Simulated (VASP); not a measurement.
# TaAl3 (spin) (I4/mmm) in VASP: notebook

One crystal, TaAl3 (spin), is run at these levels: PBEsol; tasks: relaxation of cell and atoms, single point.

Program: VASP 6.6.1. These are calculated values, not measurements. Logs are shortened: lines on timing, memory, paths and dates and some standing lists are left out, and cuts for length are marked.

**1. The crystal as given**

It takes space group I4/mmm (No. 139, tetragonal). Conventional cell: a = 3.841 Å, b = 3.841 Å, c = 8.540 Å, α = 90.00°, β = 90.00°, γ = 90.00°. Ta (site symmetry 4/mmm) has 12 Al at 2.72 to 2.87 Å as nearest neighbours. Around Al (site symmetry 4/mmm) lie 4 Ta at 2.72 Å and 8 Al at 2.87 Å. Al (site symmetry -4m2) is surrounded by 8 Al at 2.72 to 2.87 Å and 4 Ta at 2.87 Å.

**2. Relaxation of cell and atoms, PBEsol**

Contents of INCAR:

```
PREC = Accurate
ENCUT = 600
EDIFF = 1E-6
ISMEAR = 0
SIGMA = 0.1
LREAL = F
LASPH = T
NELM = 100
ALGO = Normal
ISIF = 3
LWAVE = F
LCHARG = F
GGA = PS
IBRION = 2
NSW = 100
EDIFFG = -0.002
```

Contents of KPOINTS:

```
regular mesh
0
Gamma
  16 16 16
```

Contents of POSCAR:

```
TaAl3
1.0
   -1.9206000000      1.9206000000      4.2701000000
    1.9206000000     -1.9206000000      4.2701000000
    1.9206000000      1.9206000000     -4.2701000000
Ta Al
1 3
Direct
    0.5000000000      0.5000000000      0.0000000000
    0.0000000000      0.0000000000      0.0000000000
    0.7500000000      0.2500000000      0.5000000000
    0.2500000000      0.7500000000      0.5000000000
```

Potentials or basis: VASP PAW PBE potentials, release 64 (Ta_pv, Al).

On the command line:

```sh
$ cat potpaw_PBE.64/Ta_pv/POTCAR potpaw_PBE.64/Al/POTCAR > POTCAR
$ mpirun -np 1 vasp_std > vasp.out
```

OUTCAR:

```text
PREC = Accurate
   ENCUT = 600
   EDIFF = 1E-6
   ISMEAR = 0
   LREAL = F
   LASPH = T
   NELM = 100
   ISIF = 3
   GGA = PS
   IBRION = 2
   NSW = 100
   EDIFFG = -0.002

 ion  position               nearest neighbor table
   1  0.500  0.500  0.000-   2 2.72   2 2.72   2 2.72   2 2.72   4 2.87   3 2.87   4 2.87   3 2.87
                             4 2.87   4 2.87   3 2.87   3 2.87
   2  0.000  0.000  0.000-   1 2.72   1 2.72   1 2.72   1 2.72   4 2.87   3 2.87   4 2.87   4 2.87
                             3 2.87   3 2.87   4 2.87   3 2.87
   3  0.750  0.250  0.500-   4 2.72   4 2.72   4 2.72   4 2.72   2 2.87   1 2.87   2 2.87   2 2.87
                             1 2.87   1 2.87   2 2.87   1 2.87
   4  0.250  0.750  0.500-   3 2.72   3 2.72   3 2.72   3 2.72   2 2.87   1 2.87   2 2.87   1 2.87
                             2 2.87   2 2.87   1 2.87   1 2.87

  LATTYP: Found a body centered tetragonal cell.
 ALAT       =     3.8412000000
 C/A-ratio  =     2.2233156305

  Lattice vectors:

 A1 = (  -1.9206000000,   1.9206000000,   4.2701000000)
 A2 = (   1.9206000000,  -1.9206000000,   4.2701000000)
 A3 = (   1.9206000000,   1.9206000000,  -4.2701000000)

Analysis of symmetry for initial positions (statically):
=====================================================================
 Subroutine PRICEL returns:
 Original cell was already a primitive cell.

 Routine SETGRP: Setting up the symmetry group for a
 body centered tetragonal supercell.

 Subroutine GETGRP returns: Found 16 space group operations
 (whereof 16 operations were pure point group operations)
 out of a pool of 16 trial point group operations.

The static configuration has the point symmetry D_4h.

Analysis of symmetry for dynamics (positions and initial velocities):
=====================================================================
 Subroutine PRICEL returns:
 Original cell was already a primitive cell.

 Routine SETGRP: Setting up the symmetry group for a
 body centered tetragonal supercell.

 Subroutine GETGRP returns: Found 16 space group operations
 (whereof 16 operations were pure point group operations)
 out of a pool of 16 trial point group operations.

The dynamic configuration has the point symmetry D_4h.

 Subroutine INISYM returns: Found 16 space group operations
 (whereof 16 operations are pure point group operations),
 and found     1 'primitive' translations

----------------------------------------------------------------------------------------

                                     Primitive cell

  volume of cell :      63.0045

  direct lattice vectors                    reciprocal lattice vectors
[... 112 lines left out ...]
  volume/ion in A,a.u.               =      15.75       106.29
  Fermi-wavevector in a.u.,A,eV,Ry     =   1.116763  2.110375 16.968625  1.247159
  Thomas-Fermi vector in A             =   2.253379
   LORBIT       =      0    0 simple, 1 ext, 2 COOP (PROOUT), +10 PAW based schemes
   GGA     = PS    functional components
   LHFCALC =     F    Hartree Fock is set to
   AEXX    =    0.0000 exact exchange contribution
   IVDW    =     0    specifies the selected vdW correction
   LEPSILON=     F    determine dielectric tensor
   LRPA    =     F    only Hartree local field effects (RPA)
 conjugate gradient relaxation of ions
 non-spin polarized calculation
 Gauss-broadening in eV      SIGMA  =   0.10
  energy-cutoff  :      600.00
  volume of cell :       63.00
 maximum number of plane-waves:      2122
   NGX = 21   NGY = 21   NGZ = 21

--------------------------------------- Ionic step        1  -------------------------------------------

 number of electron      20.0000000 magnetization

 Free energy of the ion-electron system (eV)
  ---------------------------------------------------
  ext. energy  EPLUGINS =         0.00000000
  ---------------------------------------------------
  free energy    TOTEN  =       -26.09670339 eV

  energy without entropy =      -26.09315056  energy(sigma->0) =      -26.09492698

------------------------ aborting loop because EDIFF is reached ----------------------------------------

  FORCE on cell =-STRESS in cart. coord.  units (eV):
  Direction    XX          YY          ZZ          XY          YZ          ZX
  --------------------------------------------------------------------------------------
  -------------------------------------------------------------------------------------
  Total       -0.4743726     -0.4743726     -0.5960180      0.0000000      0.0000000      0.0000000
  in kB      -12.0630824    -12.0630824    -15.1564701      0.0000000      0.0000000      0.0000000
  external PRESSURE =     -13.0942116 kB  Pullay stress =       0.0000000 kB
[... 177 lines left out ...]
--------------------------------------- Ionic step        6  -------------------------------------------

 number of electron      20.0000000 magnetization

 Free energy of the ion-electron system (eV)
  ---------------------------------------------------
  ext. energy  EPLUGINS =         0.00000000
  ---------------------------------------------------
  free energy    TOTEN  =       -26.09931997 eV

  energy without entropy =      -26.09585991  energy(sigma->0) =      -26.09758994

 E-fermi :   8.0805     XC(G=0): -11.2446

 val. band max:        8.0735299020   @ k =  -0.4375   0.4375   0.3750
 cond. band min:       8.0914888678   @ k =  -0.3750   0.3750   0.3750
 fundamental gap:      0.0179589658
 Fermi energy:         8.0804916931

 k-point     1 :       0.0000    0.0000    0.0000
  band No.  band energies     occupation
      1     -26.1397      2.00000
      2     -26.1397      2.00000
      3     -25.9471      2.00000
      4      -2.9039      2.00000
      5       4.0506      2.00000
      6       5.0783      2.00000
      7       5.1753      2.00000
      8       5.8244      2.00000
      9       5.8244      2.00000
     10       8.2338      0.03014
     11       9.3973      0.00000
     12       9.3973      0.00000
     13       9.8664      0.00000
     14      10.0484      0.00000
[... 377 lines left out ...]
      1     -26.1416      2.00000
      2     -26.1413      2.00000
      3     -25.9468      2.00000
      4      -2.8138      2.00000
      5       4.1332      2.00000
      6       4.8560      2.00000
      7       5.1475      2.00000
      8       5.5751      2.00000
      9       6.0624      2.00000
     10       7.7135      2.00000
     11       9.5095      0.00000
     12       9.5647      0.00000
     13       9.9624      0.00000
     14      10.2185      0.00000

 [... further k-points ...]
[... 5 lines left out ...]
  --------------------------------------------------------------------------------------
  -------------------------------------------------------------------------------------
  Total       -0.0075471     -0.0075471     -0.0075594      0.0000000     -0.0000000     -0.0000000
  in kB       -0.1937702     -0.1937702     -0.1940851      0.0000000     -0.0000000     -0.0000000
  external PRESSURE =      -0.1938751 kB  Pullay stress =       0.0000000 kB
[... 19 lines left out ...]
  FREE ENERGIE OF THE ION-ELECTRON SYSTEM (eV)
  ---------------------------------------------------
  free  energy   TOTEN  =       -26.0993199678 eV

  energy  without entropy=      -26.0958599106  energy(sigma->0) =      -26.09758994

 reached required accuracy - stopping structural energy minimisation
```

CONTCAR:

```text
TaAl3
   1.00000000000000
    -1.9154586640108735    1.9154586640108735    4.2520645881856538
     1.9154586640108735   -1.9154586640108735    4.2520645881856538
     1.9154586640108735    1.9154586640108735   -4.2520645881856538
  Ta              Al
     1     3
Direct
     0.5000000000000000    0.5000000000000000    0.0000000000000000
     0.0000000000000000    0.0000000000000000    0.0000000000000000
     0.7500000000000000    0.2500000000000000    0.5000000000000000
     0.2500000000000000    0.7500000000000000    0.5000000000000000

  0.00000000E+00  0.00000000E+00  0.00000000E+00
  0.00000000E+00  0.00000000E+00  0.00000000E+00
  0.00000000E+00  0.00000000E+00  0.00000000E+00
  0.00000000E+00  0.00000000E+00  0.00000000E+00
```

It took 16 min on 1 thread of Intel Xeon Platinum 8375C at 2.90GHz (Ice Lake), shared host; peak memory 0.55 GiB.

What came out:

```
Free energy                            : -26.0993 eV
Relaxed volume                         : 15.60 Å³/atom
Relaxed cell                           : a = 5.042 Å, b = 5.042 Å, c = 5.042 Å, α = 135.34°, β = 135.34°, γ = 65.00°
Space group after relaxing (to 0.05 Å) : I4/mmm (No. 139)
Energy gained by relaxing              : 0.7 meV/atom
Ionic steps                            : 6
Pressure after relaxing                : 0.0 GPa
Band gap on the k mesh                 : none (metal or under the smearing width)
```

The path:
| step | energy change (eV) | largest force (eV/Å) | pressure (GPa) | volume (Å³) |
| --- | --- | --- | --- | --- |
| 1 | 0.0000 | 0.0000 | -1.31 | 63.00 |
| 2 | -0.0004 | 0.0000 | 1.27 | 61.84 |
| 3 | -0.0026 | 0.0000 | 0.02 | 62.39 |
| 4 | -0.0026 | 0.0000 | 0.00 | 62.40 |
| 5 | -0.0026 | 0.0000 | -0.02 | 62.40 |
| 6 | -0.0026 | 0.0000 | -0.02 | 62.40 |

Final structure:
```yaml
crystal:
  lattice:
    - [-1.91546, 1.91546, 4.25206]
    - [1.91546, -1.91546, 4.25206]
    - [1.91546, 1.91546, -4.25206]
  atoms:
    - { symbol: Ta, position: [0.50000, 0.50000, 0.00000] }
    - { symbol: Al, position: [0.00000, 0.00000, 0.00000] }
    - { symbol: Al, position: [0.75000, 0.25000, 0.50000] }
    - { symbol: Al, position: [0.25000, 0.75000, 0.50000] }
```

Levels at points of the mesh, in eV from the Fermi level:
```csv
k point,band 8,band 9,band 10,band 11,band 12,band 13
"(0.00, 0.00, 0.00)",-2.26,-2.26,0.15,1.32,1.32,1.79
"(0.50, 0.00, 0.00)",-2.28,-1.35,-0.33,1.61,1.63,2.56
"(0.50, 0.50, 0.00)",-3.43,-3.07,-2.16,1.11,2.09,2.46
"(0.50, 0.50, 0.50)",-1.37,-1.31,-0.04,-0.04,0.36,2.90
```

Caveat: the PAW data sets were made with another functional, which shifts forces and pressure a little. The run has no spin-orbit coupling, so splittings on Ta are missing.

**3. Single point, PBEsol, collinear spin, typed start**

Contents of INCAR:

```
SYSTEM = TaAl3
PREC     = Accurate       ! precision mode
ENCUT    = 520            ! plane-wave cutoff, eV
EDIFF    = 1E-6           ! SCF threshold, eV
ISMEAR   = 0              ! smearing method
SIGMA    = 0.1            ! smearing width, eV
LREAL    = .False.        ! projectors in reciprocal space
LASPH    = .True.         ! aspherical terms in the spheres
NELM     = 150            ! most SCF steps
ALGO     = Normal         ! electronic algorithm
ISIF     = 2              ! what is computed and relaxed
LWAVE    = .False.        ! write WAVECAR
LCHARG   = .False.        ! write CHGCAR
ISPIN    = 2              ! spin polarisation
MAGMOM   = 1 0 0 0        ! initial moments
LORBIT   = 11             ! projections on sites
LMAXMIX  = 4              ! l up to which the mixer works
GGA      = PS             ! functional
NBANDS   = 22             ! bands
```

Contents of KPOINTS:

```
Automatic mesh
0
Gamma
  6 6 6
  0 0 0
```

POSCAR is that of step 2.

Potentials or basis: VASP PAW PBE potentials, release 64 (Ta_pv, Al).

On the command line:

```sh
$ cat potpaw_PBE.64/Ta_pv/POTCAR potpaw_PBE.64/Al/POTCAR > POTCAR
$ mpirun -np 1 vasp_std > vasp.out
```

Run time: 99 s. Hardware: 1 thread of Intel Xeon Platinum 8375C at 2.90GHz (Ice Lake), shared host; peak memory 0.31 GiB.

The run converged. Its results:

| Property | Result |
| --- | --- |
| Free energy | -26.0960 eV |
| Pressure | -1.4 GPa |
| Band gap on the k mesh | none (metal or under the smearing width) |
| Net moment | 0.00 μB per cell |
| Valence electrons inside the program's atomic spheres | Ta 8.95; Al 0.83, 0.81 |

Stress tensor (GPa, compression positive):
```
-1.21  0.00  0.00
 0.00 -1.21  0.00
 0.00  0.00 -1.76
```

Levels at points of the mesh, in eV from the Fermi level:
Spin up:
| k point | band 8 | band 9 | band 10 | band 11 | band 12 | band 13 |
| --- | --- | --- | --- | --- | --- | --- |
| (0.00, 0.00, 0.00) | -2.30 | -2.30 | 0.08 | 1.22 | 1.22 | 1.67 |
| (0.50, 0.00, 0.00) | -2.34 | -1.41 | -0.39 | 1.51 | 1.55 | 2.48 |
| (0.50, 0.50, 0.00) | -3.50 | -3.14 | -2.22 | 1.01 | 1.99 | 2.36 |
| (0.50, 0.50, 0.50) | -1.43 | -1.37 | -0.11 | -0.11 | 0.28 | 2.80 |
Spin down:
| k point | band 7 | band 8 | band 9 | band 10 | band 11 | band 12 | band 13 | band 14 |
| --- | --- | --- | --- | --- | --- | --- | --- | --- |
| (0.00, 0.00, 0.00) | -2.95 | -2.30 | -2.30 | 0.08 | 1.22 | 1.22 | 1.67 | 1.89 |
| (0.50, 0.00, 0.00) | -3.36 | -2.34 | -1.41 | -0.39 | 1.51 | 1.55 | 2.48 | 3.00 |
| (0.50, 0.50, 0.00) | -4.24 | -3.50 | -3.14 | -2.22 | 1.01 | 1.99 | 2.36 | 2.67 |
| (0.50, 0.50, 0.50) | -1.43 | -1.43 | -1.37 | -0.11 | -0.11 | 0.28 | 2.80 | 5.21 |

Caveat: the k mesh is coarse (spacing up to 0.39 Å⁻¹), so the values aren't converged; the PAW data sets were made with another functional, which shifts forces and pressure a little.
